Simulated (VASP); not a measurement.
# LaBi2ClO4 (P4/mmm) in VASP: notebook

LaBi2ClO4 is run at these levels: PBEsol, PBEsol+U; tasks: single point.

Everything below comes from runs of VASP 6.6.1. Logs are shortened: lines on timing, memory, paths and dates and some standing lists are left out, and cuts for length are marked.

## Step 1: The cell of the first run

It takes space group P4/mmm (No. 123, tetragonal). The conventional cell has a = 3.934 Å, b = 3.934 Å, c = 9.006 Å, α = 90.00°, β = 90.00°, γ = 90.00°. Within 3.0 Å of Bi (site symmetry 4mm) lie 4 O at 2.24 Å. Within 3.3 Å of La (site symmetry 4/mmm) lie 8 O at 2.48 Å. Within 4.6 Å of Cl (site symmetry 4/mmm) lie 8 Bi at 3.38 Å and 8 O at 3.59 Å and 4 Cl at 3.93 Å and 2 La at 4.50 Å. Within 3.1 Å of O (site symmetry 2mm) lie 2 Bi at 2.24 Å and 2 La at 2.48 Å and 5 O at 2.78 to 3.01 Å.

## Step 2: Single point, PBEsol

INCAR

```
SYSTEM = LaBi2ClO4
ALGO = Normal
EDIFF = 1E-6
ENCUT = 520
GGA = PS
ISIF = 2
ISMEAR = -1
LASPH = .True.
LCHARG = .False.
LREAL = .False.
LWAVE = .False.
NBANDS = 46
NELM = 60
PREC = Accurate
SIGMA = 0.05
```

KPOINTS

```
k-points
0
Gamma
  7 7 3
  0 0 0
```

POSCAR

```
LaBi2ClO4
1.0
    3.9340915908      0.0000000000      0.0000000000
    0.0000000000      3.9340915908      0.0000000000
    0.0000000000      0.0000000000      9.0056002675
Bi La Cl O
2 1 1 4
Direct
    0.5000000000      0.5000000000      0.7134613641
    0.5000000000      0.5000000000      0.2865386359
    0.0000000000      0.0000000000      0.0000000000
    0.0000000000      0.0000000000      0.5000000000
    0.5000000000      0.0000000000      0.8330980649
    0.5000000000      0.0000000000      0.1669019351
    0.0000000000      0.5000000000      0.8330980649
    0.0000000000      0.5000000000      0.1669019351
```

Potentials or basis: VASP PAW PBE potentials, release 64 (Bi_d, La, Cl, O).

Started as:

```console
> cat potpaw_PBE.64/Bi_d/POTCAR potpaw_PBE.64/La/POTCAR potpaw_PBE.64/Cl/POTCAR potpaw_PBE.64/O/POTCAR > POTCAR
> mpirun -np 1 vasp_std > vasp.out
```

OUTCAR:

```text
SYSTEM = LaBi2ClO4
   EDIFF = 1E-6
   ENCUT = 520
   GGA = PS
   ISIF = 2
   ISMEAR = -1
   LASPH = .True.
   LREAL = .False.
   NELM = 60
   PREC = Accurate

 ion  position               nearest neighbor table
   1  0.500  0.500  0.713-   5 2.24   7 2.24   5 2.24   7 2.24   3 3.79   3 3.79   3 3.79   3 3.79
                             2 3.84
   2  0.500  0.500  0.287-   6 2.24   8 2.24   6 2.24   8 2.24   3 3.79   3 3.79   3 3.79   3 3.79
                             1 3.84
   3  0.000  0.000  0.000-   5 2.48   6 2.48   7 2.48   8 2.48   7 2.48   8 2.48   5 2.48   6 2.48
                             1 3.79   2 3.79   1 3.79   2 3.79   1 3.79   2 3.79   1 3.79   2 3.79
   4  0.000  0.000  0.500-
   5  0.500  0.000  0.833-   1 2.24   1 2.24   3 2.48   3 2.48
   6  0.500  0.000  0.167-   2 2.24   2 2.24   3 2.48   3 2.48
   7  0.000  0.500  0.833-   1 2.24   1 2.24   3 2.48   3 2.48
   8  0.000  0.500  0.167-   2 2.24   2 2.24   3 2.48   3 2.48

  LATTYP: Found a simple tetragonal cell.
 ALAT       =     3.9340915908
 C/A-ratio  =     2.2891181000

  Lattice vectors:

 A1 = (   3.9340915908,   0.0000000000,   0.0000000000)
 A2 = (   0.0000000000,   3.9340915908,   0.0000000000)
 A3 = (   0.0000000000,   0.0000000000,   9.0056002675)

Analysis of symmetry for initial positions (statically):
=====================================================================
 Subroutine PRICEL returns:
 Original cell was already a primitive cell.

 Routine SETGRP: Setting up the symmetry group for a
 simple tetragonal supercell.

 Subroutine GETGRP returns: Found 16 space group operations
 (whereof 16 operations were pure point group operations)
 out of a pool of 16 trial point group operations.

The static configuration has the point symmetry D_4h.

Analysis of symmetry for dynamics (positions and initial velocities):
=====================================================================
 Subroutine PRICEL returns:
 Original cell was already a primitive cell.

 Routine SETGRP: Setting up the symmetry group for a
 simple tetragonal supercell.

 Subroutine GETGRP returns: Found 16 space group operations
 (whereof 16 operations were pure point group operations)
 out of a pool of 16 trial point group operations.

The dynamic configuration has the point symmetry D_4h.

 Subroutine INISYM returns: Found 16 space group operations
 (whereof 16 operations are pure point group operations),
 and found     1 'primitive' translations

----------------------------------------------------------------------------------------

                                     Primitive cell

  volume of cell :     139.3804

  direct lattice vectors                    reciprocal lattice vectors
     3.934091591  0.000000000  0.000000000     0.254188286  0.000000000  0.000000000
     0.000000000  3.934091591  0.000000000     0.000000000  0.254188286  0.000000000
     0.000000000  0.000000000  9.005600268     0.000000000  0.000000000  0.111042015

  length of vectors
     3.934091591  3.934091591  9.005600268     0.254188286  0.254188286  0.111042015

  position of ions in fractional coordinates (direct lattice)
     0.500000000  0.500000000  0.713461364
     0.500000000  0.500000000  0.286538636
     0.000000000  0.000000000  0.000000000
     0.000000000  0.000000000  0.500000000
     0.500000000  0.000000000  0.833098065
     0.500000000  0.000000000  0.166901935
     0.000000000  0.500000000  0.833098065
     0.000000000  0.500000000  0.166901935

  ion indices of the primitive-cell ions
   primitive index   ion index
                 1           1
                 2           2
                 3           3
                 4           4
                 5           5
                 6           6
                 7           7
                 8           8

----------------------------------------------------------------------------------------

 KPOINTS: k-points

Automatic generation of k-mesh.
 Grid dimensions read from file:
 generate k-points for:    7    7    3

 Generating k-lattice:

  Cartesian coordinates                     Fractional coordinates (reciprocal lattice)
     0.036312612  0.000000000  0.000000000     0.142857143  0.000000000  0.000000000
     0.000000000  0.036312612  0.000000000     0.000000000  0.142857143  0.000000000
     0.000000000  0.000000000  0.037014005     0.000000000  0.000000000  0.333333333

  Length of vectors
     0.036312612  0.036312612  0.037014005

  Shift w.r.t. Gamma in fractional coordinates (k-lattice)
     0.000000000  0.000000000  0.000000000

 Subroutine IBZKPT returns following result:
 ===========================================

 Found     20 irreducible k-points:

 Following reciprocal coordinates:
            Coordinates               Weight
  0.000000  0.000000  0.000000      1.000000
  0.142857  0.000000  0.000000      4.000000
  0.285714  0.000000  0.000000      4.000000
  0.428571  0.000000  0.000000      4.000000
  0.142857  0.142857  0.000000      4.000000
  0.285714  0.142857  0.000000      8.000000
[... 12 lines left out ...]
  0.428571  0.285714  0.333333     16.000000
  0.428571  0.428571  0.333333      8.000000
   k-points           NKPTS =     20   k-points in BZ     NKDIM =     20   number of bands    NBANDS=     46
   number of dos      NEDOS =    301   number of ions     NIONS =      8
   total plane-waves  NPLWV =  63000
   dimension x,y,z NGX =    30 NGY =   30 NGZ =   70
   dimension x,y,z NGXF=    60 NGYF=   60 NGZF=  140
   ions per type =               2   1   1   4
   NGX,Y,Z   is equivalent  to a cutoff of  12.68, 12.68, 12.92 a.u.
   NGXF,Y,Z  is equivalent  to a cutoff of  25.35, 25.35, 25.84 a.u.
 SYSTEM =  LaBi2ClO4
   PREC   = accura    normal or accurate (medium, high low for compatibility)
   ISTART =      0    job   : 0-new  1-cont  2-samecut
   ICHARG =      2    charge: 1-file 2-atom 10-const
   ISPIN  =      1    spin polarized calculation?
   LNONCOLLINEAR =      F non collinear calculations
   LSORBIT =      F    spin-orbit coupling
   LASPH  =      T    aspherical Exc in radial PAW
   ENCUT  =  520.0 eV  38.22 Ry    6.18 a.u.   7.31  7.31 16.74*2*pi/ulx,y,z
   NELM   =     60;   NELMIN=  2; NELMDL= -5     # of ELM steps
   EDIFF  = 0.1E-05   stopping-criterion for ELM
   LREAL  =      F    real-space projection
   EDIFFG = 0.1E-04   stopping-criterion for IOM
   NSW    =      0    number of steps for IOM
   IBRION =     -1    ionic relax: 0-MD 1-quasi-New 2-CG
   NFREE  =      0    steps in history (QN), initial steepest desc. (CG)
   ISIF   =      2    stress and relaxation
   ISYM   =      2    0-nonsym 1-usesym 2-fastsym
   POTIM  = 0.5000    time-step for ionic-motion
   TEBEG  =    0.0;   TEEND  =   0.0 temperature during run
   PSTRESS=    0.0 pullay stress
   NELECT =      72.0000    total number of electrons
   NUPDOWN=      -1.0000    fix difference up-down
   EMIN   =  10.00;   EMAX   =-10.00  energy-range for DOS
   EFERMI =   0.00;   METHOD = LEGACY
   ISMEAR =    -1;   SIGMA  =   0.05  broadening in eV -4-tet -1-fermi 0-gaus
   EFERMI_NEDOS =   21; number of points for ismear=-14 and -15
   IALGO  =     38    algorithm
   IMIX   =      4    mixing-type and parameters
     AMIX     =   0.40;   BMIX     =  1.00
     AMIX_MAG =   1.60;   BMIX_MAG =  1.00
  volume/ion in A,a.u.               =      17.42       117.57
  Fermi-wavevector in a.u.,A,eV,Ry     =   1.313566  2.482279 23.476238  1.725455
  Thomas-Fermi vector in A             =   2.443880
   LORBIT       =      0    0 simple, 1 ext, 2 COOP (PROOUT), +10 PAW based schemes
   GGA     = PS    functional components
   LHFCALC =     F    Hartree Fock is set to
   AEXX    =    0.0000 exact exchange contribution
   IVDW    =     0    specifies the selected vdW correction
   LEPSILON=     F    determine dielectric tensor
   LRPA    =     F    only Hartree local field effects (RPA)
 non-spin polarized calculation
  energy-cutoff  :      520.00
  volume of cell :      139.38
 maximum number of plane-waves:      3809
 NGX is ok and might be reduce to    30
   NGX = 15   NGY = 15   NGZ = 33

 number of electron      71.9999983 magnetization

 Free energy of the ion-electron system (eV)
  ---------------------------------------------------
  ext. energy  EPLUGINS =         0.00000000
  ---------------------------------------------------
  free energy    TOTEN  =       -53.13198363 eV

  energy without entropy =      -53.13198323  energy(sigma->0) =      -53.13198343

 E-fermi :   5.7457     XC(G=0): -10.5474

 val. band max:        5.0880485837   @ k =   0.4286   0.0000   0.3333
 cond. band min:       6.2817210387   @ k =   0.0000   0.0000   0.0000
 fundamental gap:      1.1936724549
 Fermi energy:         5.7456738626

 k-point     1 :       0.0000    0.0000    0.0000
  band No.  band energies     occupation
      1     -24.1984      2.00000
      2     -16.6842      2.00000
      3     -16.6812      2.00000
      4     -16.5757      2.00000
      5     -16.5502      2.00000
      6     -16.5432      2.00000
[... 38 lines left out ...]
     45      11.2590      0.00000
     46      11.2594      0.00000

 k-point     2 :       0.1429    0.0000    0.0000
  band No.  band energies     occupation
      1     -24.1846      2.00000
      2     -16.6748      2.00000
      3     -16.6709      2.00000
      4     -16.5779      2.00000
      5     -16.5605      2.00000
      6     -16.5456      2.00000
[... 38 lines left out ...]
     45      11.1912      0.00000
     46      11.2621      0.00000

 k-point     3 :       0.2857    0.0000    0.0000
  band No.  band energies     occupation
      1     -24.1534      2.00000
      2     -16.6570      2.00000
      3     -16.6525      2.00000
      4     -16.5934      2.00000
      5     -16.5856      2.00000
      6     -16.5415      2.00000
[... 822 lines left out ...]
     45      10.9713      0.00000
     46      11.0376      0.00000

 k-point    20 :       0.4286    0.4286    0.3333
  band No.  band energies     occupation
      1     -24.0589      2.00000
      2     -16.6484      2.00000
      3     -16.6446      2.00000
      4     -16.6404      2.00000
      5     -16.6374      2.00000
      6     -16.5351      2.00000
[... 38 lines left out ...]
     45      10.8997      0.00000
     46      11.0274      0.00000

------------------------ aborting loop because EDIFF is reached ----------------------------------------

  FORCE on cell =-STRESS in cart. coord.  units (eV):
  Direction    XX          YY          ZZ          XY          YZ          ZX
  --------------------------------------------------------------------------------------
  -------------------------------------------------------------------------------------
  Total        0.0634316      0.0634316      0.0066226      0.0000000      0.0000000      0.0000000
  in kB        0.7291462      0.7291462      0.0761267      0.0000000      0.0000000      0.0000000
  external PRESSURE =       0.5114731 kB  Pullay stress =       0.0000000 kB

 VOLUME and BASIS-vectors are now :
 -----------------------------------------------------------------------------
  energy-cutoff  :      520.00
  volume of cell :      139.38
      direct lattice vectors                 reciprocal lattice vectors
     3.934091591  0.000000000  0.000000000     0.254188286  0.000000000  0.000000000
     0.000000000  3.934091591  0.000000000     0.000000000  0.254188286  0.000000000
     0.000000000  0.000000000  9.005600268     0.000000000  0.000000000  0.111042015

 POSITION                                       TOTAL-FORCE (eV/Angst)
 -----------------------------------------------------------------------------------
      1.96705      1.96705      6.42515        -0.000000     -0.000000     -0.066081
      1.96705      1.96705      2.58045         0.000000     -0.000000      0.066081
      0.00000      0.00000      0.00000        -0.000000      0.000000      0.000000
      0.00000      0.00000      4.50280        -0.000000      0.000000      0.000000
      1.96705      0.00000      7.50255         0.000000      0.000000      0.035276
      1.96705      0.00000      1.50305        -0.000000      0.000000     -0.035276
      0.00000      1.96705      7.50255         0.000000      0.000000      0.035276
      0.00000      1.96705      1.50305        -0.000000      0.000000     -0.035276
 -----------------------------------------------------------------------------------
    total drift:                                0.000000     -0.000000      0.000000

  FREE ENERGIE OF THE ION-ELECTRON SYSTEM (eV)
  ---------------------------------------------------
  free  energy   TOTEN  =       -53.1319836328 eV

  energy  without entropy=      -53.1319832258  energy(sigma->0) =      -53.13198343
```

Wall time 3.5 min (1 thread of Intel Xeon Platinum 8259CL at 2.50GHz (Skylake/Cascade Lake), shared host); peak memory 0.33 GiB.

What came out:

```yaml
Free_energy: -53.1320 eV
Pressure: 0.1 GPa
Largest_force: 0.066 eV/Å
Band_gap_on_the_k_mesh: 1.19 eV (least direct gap 1.50 eV)
```

Forces in eV/Å, atoms in the order of the input:
```
Bi   0.000  0.000 -0.066
Bi   0.000  0.000  0.066
La   0.000  0.000  0.000
Cl   0.000  0.000  0.000
O    0.000  0.000  0.035
O    0.000  0.000 -0.035
O    0.000  0.000  0.035
O    0.000  0.000 -0.035
```

Caveat: the PAW data sets were made with another functional, which shifts forces and pressure a little; spin-orbit coupling is left out, which moves the levels of the heavy elements.

## Step 3: Single point, PBEsol+U

Edit INCAR of step 2 so:

```diff
@@ -9,2 +9,9 @@
 LCHARG = .False.
+LDAU = .True.
+LDAUJ = 0 0 0 0
+LDAUL = -1 3 -1 -1
+LDAUPRINT = 1
+LDAUTYPE = 2
+LDAUU = 0 1 0 0
+LMAXMIX = 6
 LREAL = .False.
@@ -12,3 +19,3 @@
 NBANDS = 46
-NELM = 60
+NELM = 150
 PREC = Accurate
```

KPOINTS is that of step 2.

POSCAR

```
LaBi2ClO4
1.0
    3.9356780698      0.0000000000      0.0000000000
    0.0000000000      3.9356780698      0.0000000000
    0.0000000000      0.0000000000      9.0080713514
Bi La Cl O
2 1 1 4
Direct
    0.5000000000      0.5000000000      0.7132632231
    0.5000000000      0.5000000000      0.2867367769
    0.0000000000      0.0000000000      0.0000000000
    0.0000000000      0.0000000000      0.5000000000
    0.5000000000      0.0000000000      0.8328284482
    0.5000000000      0.0000000000      0.1671715518
    0.0000000000      0.5000000000      0.8328284482
    0.0000000000      0.5000000000      0.1671715518
```

Potentials or basis: VASP PAW PBE potentials, release 64 (Bi_d, La, Cl, O).

Started as:

```console
> cat potpaw_PBE.64/Bi_d/POTCAR potpaw_PBE.64/La/POTCAR potpaw_PBE.64/Cl/POTCAR potpaw_PBE.64/O/POTCAR > POTCAR
> mpirun -np 1 vasp_std > vasp.out
```

It took 3.1 min on 1 thread of Intel Xeon Platinum 8259CL at 2.50GHz (Skylake/Cascade Lake), shared host; peak memory 0.32 GiB.

The run converged. Its results:

* Free energy: -53.0085 eV
* Pressure: 0.2 GPa
* Largest force: 0.065 eV/Å
* Band gap on the k mesh: 1.19 eV (least direct gap 1.49 eV)

Forces on the atoms (eV/Å):
```
Bi   0.000  0.000 -0.065
Bi   0.000  0.000  0.065
La   0.000  0.000  0.000
Cl   0.000  0.000  0.000
O    0.000  0.000  0.019
O    0.000  0.000 -0.019
O    0.000  0.000  0.019
O    0.000  0.000 -0.019
```

Levels at points of the mesh, in eV from the valence-band top:
| k point | band 34 | band 35 | band 36 | band 37 | band 38 | band 39 |
| --- | --- | --- | --- | --- | --- | --- |
| (0.00, 0.00, 0.00) | -0.34 | -0.34 | -0.30 | 1.19 | 3.92 | 5.68 |

Eigenvalues of the final occupation matrices:
| site | spin | trace | eigenvalues |
| --- | --- | --- | --- |
| site 3 f | 1 | 0.12 | 0.01 0.01 0.01 0.01 0.02 0.02 0.05 |
| site 3 f | 2 | 0.12 | 0.01 0.01 0.01 0.01 0.02 0.02 0.05 |

Caveat: the PAW data sets were made with another functional, which shifts forces and pressure a little; spin-orbit coupling is left out, which moves the levels of the heavy elements.
